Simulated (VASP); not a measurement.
# ScSi2 (P1) in VASP: notebook

One crystal, ScSi2, is run at these levels: BLYP; tasks: single point.

All numbers are computed with VASP 6.6.1; they aren't measurements. Logs are shortened: lines on timing, memory, paths and dates and some standing lists are left out, and cuts for length are marked.

## 1. Starting point

The typed cell holds 3 atoms: a = 3.660 Å, b = 3.660 Å, c = 3.870 Å, α = 90.00°, β = 90.00°, γ = 120.00°.

## 2. Single point, BLYP

File INCAR:

```
SYSTEM = ScSi2
AGGAC = 1.0
AGGAX = 1.0
ALDAC = 0.0
ALDAX = 1.0
ALGO = Fast
EDIFF = 1E-7
ENCUT = 520
GGA = B5
ISIF = 2
ISMEAR = 1
LASPH = .TRUE.
LCHARG = .TRUE.
LELF = .TRUE.
LREAL = .FALSE.
LVHAR = .TRUE.
LWAVE = .FALSE.
NBANDS = 16
NELM = 100
PREC = Accurate
SIGMA = 0.1
```

File KPOINTS:

```
k-points
0
G
  5 5 5
  0 0 0
```

File POSCAR:

```
ScSi2
1.0
    3.6600000000      0.0000000000      0.0000000000
   -1.8300000000      3.1696529779      0.0000000000
    0.0000000000      0.0000000000      3.8700000000
Sc Si
1 2
Direct
   -0.0002490398     -0.0074314129      0.0020576227
    0.6709346535      0.3434316020      0.4951674419
    0.3314797107      0.6691107875      0.4987152455
```

Potentials or basis: VASP PAW PBE potentials, release 64 (Sc_sv, Si).

Command:

```sh
$ cat potpaw_PBE.64/Sc_sv/POTCAR potpaw_PBE.64/Si/POTCAR > POTCAR
$ mpirun -np 1 vasp_std > vasp.out
```

OUTCAR:

```text
SYSTEM = ScSi2
   EDIFF = 1E-7
   ENCUT = 520
   GGA = B5
   ISIF = 2
   ISMEAR = 1
   LASPH = .TRUE.
   LREAL = .FALSE.
   NELM = 100
   PREC = Accurate

 ion  position               nearest neighbor table
   1  1.000  0.993  0.002-   2 2.81   3 2.83   2 2.84   3 2.85   2 2.86   3 2.86   3 2.88   2 2.88
                             3 2.88   2 2.89   3 2.90   2 2.91
   2  0.671  0.343  0.495-   3 2.09   3 2.11   3 2.14   1 2.81   1 2.84   1 2.86   1 2.88   1 2.89
                             1 2.91
   3  0.331  0.669  0.499-   2 2.09   2 2.11   2 2.14   1 2.83   1 2.85   1 2.86   1 2.88   1 2.88
                             1 2.90

  LATTYP: Found a hexagonal cell.
 ALAT       =     3.6600000000
 C/A-ratio  =     1.0573770492

  Lattice vectors:

 A1 = (   3.6600000000,   0.0000000000,   0.0000000000)
 A2 = (  -1.8300000000,   3.1696529779,   0.0000000000)
 A3 = (   0.0000000000,   0.0000000000,   3.8700000000)

Analysis of symmetry for initial positions (statically):
=====================================================================
 Subroutine PRICEL returns:
 Original cell was already a primitive cell.

 Routine SETGRP: Setting up the symmetry group for a
 hexagonal supercell.

 Subroutine GETGRP returns: Found  1 space group operations
 (whereof  1 operations were pure point group operations)
 out of a pool of 24 trial point group operations.

The static configuration has the point symmetry C_1 .

Analysis of symmetry for dynamics (positions and initial velocities):
=====================================================================
 Subroutine PRICEL returns:
 Original cell was already a primitive cell.

 Routine SETGRP: Setting up the symmetry group for a
 hexagonal supercell.

 Subroutine GETGRP returns: Found  1 space group operations
 (whereof  1 operations were pure point group operations)
 out of a pool of 24 trial point group operations.

The dynamic configuration has the point symmetry C_1 .

 Subroutine INISYM returns: Found  1 space group operations
 (whereof  1 operations are pure point group operations),
 and found     1 'primitive' translations

----------------------------------------------------------------------------------------

                                     Primitive cell

  volume of cell :      44.8956

  direct lattice vectors                    reciprocal lattice vectors
     3.660000000  0.000000000  0.000000000     0.273224044  0.157745975  0.000000000
    -1.830000000  3.169652978  0.000000000     0.000000000  0.315491950  0.000000000
     0.000000000  0.000000000  3.870000000     0.000000000  0.000000000  0.258397933

  length of vectors
     3.660000000  3.660000000  3.870000000     0.315491950  0.315491950  0.258397933

  position of ions in fractional coordinates (direct lattice)
     0.999750960  0.992568587  0.002057623
     0.670934653  0.343431602  0.495167442
     0.331479711  0.669110788  0.498715246

  ion indices of the primitive-cell ions
   primitive index   ion index
                 1           1
                 2           2
                 3           3

----------------------------------------------------------------------------------------

 KPOINTS: k-points

Automatic generation of k-mesh.
 Grid dimensions read from file:
 generate k-points for:    5    5    5

 Generating k-lattice:

  Cartesian coordinates                     Fractional coordinates (reciprocal lattice)
     0.054644809  0.031549195  0.000000000     0.200000000  0.000000000  0.000000000
     0.000000000  0.063098390  0.000000000     0.000000000  0.200000000  0.000000000
     0.000000000  0.000000000  0.051679587     0.000000000  0.000000000  0.200000000

  Length of vectors
     0.063098390  0.063098390  0.051679587

  Shift w.r.t. Gamma in fractional coordinates (k-lattice)
     0.000000000  0.000000000  0.000000000

 Subroutine IBZKPT returns following result:
 ===========================================

 Found     63 irreducible k-points:

 Following reciprocal coordinates:
            Coordinates               Weight
  0.000000  0.000000  0.000000      1.000000
  0.200000 -0.000000  0.000000      2.000000
  0.000000  0.200000  0.000000      2.000000
 -0.200000  0.200000  0.000000      2.000000
  0.400000 -0.000000  0.000000      2.000000
  0.000000  0.400000  0.000000      2.000000
[... 16 lines left out ...]
 -0.400000  0.400000  0.200000      2.000000
 -0.400000  0.000000  0.200000      2.000000
 [... further k-points ...]
   k-points           NKPTS =     63   k-points in BZ     NKDIM =     63   number of bands    NBANDS=     16
   number of dos      NEDOS =    301   number of ions     NIONS =      3
   total plane-waves  NPLWV =  23520
   dimension x,y,z NGX =    28 NGY =   28 NGZ =   30
   dimension x,y,z NGXF=    56 NGYF=   56 NGZF=   60
   ions per type =               1   2
   NGX,Y,Z   is equivalent  to a cutoff of  12.72, 12.72, 12.89 a.u.
   NGXF,Y,Z  is equivalent  to a cutoff of  25.44, 25.44, 25.77 a.u.
 SYSTEM =  ScSi2
   PREC   = accura    normal or accurate (medium, high low for compatibility)
   ISTART =      0    job   : 0-new  1-cont  2-samecut
   ICHARG =      2    charge: 1-file 2-atom 10-const
   ISPIN  =      1    spin polarized calculation?
   LNONCOLLINEAR =      F non collinear calculations
   LSORBIT =      F    spin-orbit coupling
   LASPH  =      T    aspherical Exc in radial PAW
   ENCUT  =  520.0 eV  38.22 Ry    6.18 a.u.   6.81  6.81  7.20*2*pi/ulx,y,z
   NELM   =    100;   NELMIN=  2; NELMDL= -5     # of ELM steps
   EDIFF  = 0.1E-06   stopping-criterion for ELM
   LREAL  =      F    real-space projection
   EDIFFG = 0.1E-05   stopping-criterion for IOM
   NSW    =      0    number of steps for IOM
   IBRION =     -1    ionic relax: 0-MD 1-quasi-New 2-CG
   NFREE  =      0    steps in history (QN), initial steepest desc. (CG)
   ISIF   =      2    stress and relaxation
   ISYM   =      2    0-nonsym 1-usesym 2-fastsym
   POTIM  = 0.5000    time-step for ionic-motion
   TEBEG  =    0.0;   TEEND  =   0.0 temperature during run
   PSTRESS=    0.0 pullay stress
   NELECT =      19.0000    total number of electrons
   NUPDOWN=      -1.0000    fix difference up-down
   EMIN   =  10.00;   EMAX   =-10.00  energy-range for DOS
   EFERMI =   0.00;   METHOD = LEGACY
   ISMEAR =     1;   SIGMA  =   0.10  broadening in eV -4-tet -1-fermi 0-gaus
   EFERMI_NEDOS =   21; number of points for ismear=-14 and -15
   IALGO  =     68    algorithm
   IMIX   =      4    mixing-type and parameters
     AMIX     =   0.40;   BMIX     =  1.00
     AMIX_MAG =   1.60;   BMIX_MAG =  1.00
  volume/ion in A,a.u.               =      14.97       100.99
  Fermi-wavevector in a.u.,A,eV,Ry     =   1.229112  2.322685 20.554542  1.510716
  Thomas-Fermi vector in A             =   2.364012
   LORBIT       =      0    0 simple, 1 ext, 2 COOP (PROOUT), +10 PAW based schemes
   GGA     = B5    functional components
   LHFCALC =     F    Hartree Fock is set to
   AEXX    =    0.0000 exact exchange contribution
   IVDW    =     0    specifies the selected vdW correction
   LEPSILON=     F    determine dielectric tensor
   LRPA    =     F    only Hartree local field effects (RPA)
 non-spin polarized calculation
 RMM-DIIS sequential band-by-band and
 Methfessel and Paxton  Order N= 1 SIGMA  =   0.10
  energy-cutoff  :      520.00
  volume of cell :       44.90
 maximum number of plane-waves:      1217
   NGX = 13   NGY = 13   NGZ = 15

 number of electron      18.9999998 magnetization

 Free energy of the ion-electron system (eV)
  ---------------------------------------------------
  ext. energy  EPLUGINS =         0.00000000
  ---------------------------------------------------
  free energy    TOTEN  =       -14.37641286 eV

  energy without entropy =      -14.37570493  energy(sigma->0) =      -14.37617688

 E-fermi :   9.5794     XC(G=0): -10.6200

 val. band max:        9.5689640617   @ k =   0.4000  -0.2000   0.2000
 cond. band min:       9.5902691118   @ k =   0.0000   0.0000   0.2000
 fundamental gap:      0.0213050501
 Fermi energy:         9.5793889395

 k-point     1 :       0.0000    0.0000    0.0000
  band No.  band energies     occupation
      1     -39.8562      2.00000
      2     -18.6857      2.00000
      3     -18.6307      2.00000
      4     -18.6260      2.00000
      5      -4.1417      2.00000
      6       6.1161      2.00000
[... 8 lines left out ...]
     15      12.1933      0.00000
     16      12.2727      0.00000

 k-point     2 :       0.2000   -0.0000    0.0000
  band No.  band energies     occupation
      1     -39.8526      2.00000
      2     -18.6788      2.00000
      3     -18.6704      2.00000
      4     -18.6393      2.00000
      5      -3.5690      2.00000
      6       3.9021      2.00000
[... 8 lines left out ...]
     15      13.3272      0.00000
     16      13.6879      0.00000

 k-point     3 :       0.0000    0.2000    0.0000
  band No.  band energies     occupation
      1     -39.8526      2.00000
      2     -18.6787      2.00000
      3     -18.6740      2.00000
      4     -18.6359      2.00000
      5      -3.5713      2.00000
      6       3.9897      2.00000
[... 8 lines left out ...]
     15      13.4183      0.00000
     16      13.6813      0.00000

 k-point     4 :      -0.2000    0.2000    0.0000
  band No.  band energies     occupation
      1     -39.8526      2.00000
      2     -18.6787      2.00000
      3     -18.6706      2.00000
      4     -18.6392      2.00000
      5      -3.5698      2.00000
      6       3.9298      2.00000
[... 8 lines left out ...]
     15      13.3792      0.00000
     16      13.6655      0.00000
[... 324 lines left out ...]
 k-point    22 :       0.0000    0.4000    0.2000
  band No.  band energies     occupation
      1     -39.8457      2.00000
      2     -18.7388      2.00000
      3     -18.6873      2.00000
      4     -18.6496      2.00000
      5      -1.8885      2.00000
      6       1.0862      2.00000
[... 8 lines left out ...]
     15      13.5319      0.00000
     16      16.2683      0.00000

 k-point    23 :      -0.4000    0.4000    0.2000
  band No.  band energies     occupation
      1     -39.8457      2.00000
      2     -18.7351      2.00000
      3     -18.6874      2.00000
      4     -18.6530      2.00000
      5      -1.8659      2.00000
      6       1.0224      2.00000
[... 8 lines left out ...]
     15      13.5471      0.00000
     16      16.2439      0.00000

 k-point    24 :      -0.4000    0.0000    0.2000
  band No.  band energies     occupation
      1     -39.8457      2.00000
      2     -18.7349      2.00000
      3     -18.6874      2.00000
      4     -18.6530      2.00000
      5      -1.8533      2.00000
      6       0.9877      2.00000
[... 8 lines left out ...]
     15      13.5026      0.00000
     16      16.2755      0.00000

 [... further k-points ...]
[... 5 lines left out ...]
  --------------------------------------------------------------------------------------
  -------------------------------------------------------------------------------------
  Total       11.9641977     10.8016203      2.3336955      0.2033818     -0.0246273      0.0130621
  in kB      426.9631514    385.4745597     83.2819732      7.2580332     -0.8788673      0.4661420
  external PRESSURE =     298.5732281 kB  Pullay stress =       0.0000000 kB

 VOLUME and BASIS-vectors are now :
 -----------------------------------------------------------------------------
  energy-cutoff  :      520.00
  volume of cell :       44.90
      direct lattice vectors                 reciprocal lattice vectors
     3.660000000  0.000000000  0.000000000     0.273224044  0.157745975  0.000000000
    -1.830000000  3.169652978  0.000000000     0.000000000  0.315491950  0.000000000
     0.000000000  0.000000000  3.870000000     0.000000000  0.000000000  0.258397933

 POSITION                                       TOTAL-FORCE (eV/Angst)
 -----------------------------------------------------------------------------------
      1.84269      3.14610      0.00796        -0.073777      0.179033     -0.213241
      1.82714      1.08856      1.91630        -0.171752     -0.605643      0.082550
     -0.01126      2.12085      1.93003         0.245529      0.426609      0.130691
 -----------------------------------------------------------------------------------
    total drift:                               -0.000035      0.000018      0.000072

  FREE ENERGIE OF THE ION-ELECTRON SYSTEM (eV)
  ---------------------------------------------------
  free  energy   TOTEN  =       -14.3764128556 eV

  energy  without entropy=      -14.3757049270  energy(sigma->0) =      -14.37617688
```

Wall time 38 s (1 thread of Intel Xeon 6975P-C (Granite Rapids), shared host); peak memory 0.18 GiB.

What came out:

| Quantity | Value |
| --- | --- |
| Free energy | -14.3764 eV |
| Pressure | 29.9 GPa |
| Largest force | 0.635 eV/Å |
| Band gap on the k mesh | none (metal or under the smearing width) |

Forces on the atoms (eV/Å):
```
Sc  -0.074  0.179 -0.213
Si  -0.172 -0.606  0.083
Si   0.246  0.427  0.131
```

Caveat: the k mesh is coarse (spacing up to 0.40 Å⁻¹), so the values aren't converged; the pressure on the cell as given is tens of GPa; the PAW data sets were made with another functional, which shifts forces and pressure a little.

## 3. Single point, BLYP

File INCAR:

```
  PREC = Accurate
  ENCUT = 520
  EDIFF = 1E-6
  ISMEAR = 1
  SIGMA = 0.1
  LREAL = False
  LASPH = True
  NELM = 100
  ALGO = Fast
  ISIF = 2
  LWAVE = False
  LCHARG = False
  GGA = B5
  ALDAX = 1.0
  AGGAX = 1.0
  AGGAC = 1.0
  ALDAC = 0.0
  NBANDS = 16
```

File KPOINTS:

```
Automatic mesh
0
Gamma
  5 5 5
```

File POSCAR:

```
ScSi2
1.0
    3.6600000000      0.0000000000      0.0000000000
   -1.8300000000      3.1696529779      0.0000000000
    0.0000000000      0.0000000000      3.8700000000
Sc Si
1 2
Direct
   -0.0008452766     -0.0165462908      0.0043764858
    0.6714583263      0.3496155597      0.4912067183
    0.3317761307      0.6737784909      0.4984043928
```

Potentials or basis: VASP PAW PBE potentials, release 64 (Sc_sv, Si).

Command:

```sh
$ cat potpaw_PBE.64/Sc_sv/POTCAR potpaw_PBE.64/Si/POTCAR > POTCAR
$ mpirun -np 1 vasp_std > vasp.out
```

Wall time 33 s (1 thread of Intel Xeon 6975P-C (Granite Rapids), shared host); peak memory 0.18 GiB.

Results (log left out):

- Free energy: -14.3536 eV
- Pressure: 30.1 GPa
- Largest force: 0.855 eV/Å
- Band gap on the k mesh: none (metal or under the smearing width)

Forces on the atoms (eV/Å):
```
Sc  -0.162  0.384 -0.405
Si  -0.112 -0.833  0.160
Si   0.274  0.448  0.245
```

Stress tensor (GPa, compression positive):
```
43.35  0.57  0.17
 0.57 38.41 -0.34
 0.17 -0.34  8.63
```

Levels at points of the mesh, in eV from the Fermi level:
```csv
k point,band 7,band 8,band 9,band 10,band 11,band 12,band 13,band 14
"(0.00, 0.00, 0.00)",-3.43,-3.29,-1.82,1.10,1.19,1.37,1.67,1.73
```

Caveat: the k mesh is coarse (spacing up to 0.40 Å⁻¹), so the values aren't converged; the pressure on the cell as given is tens of GPa; the PAW data sets were made with another functional, which shifts forces and pressure a little.
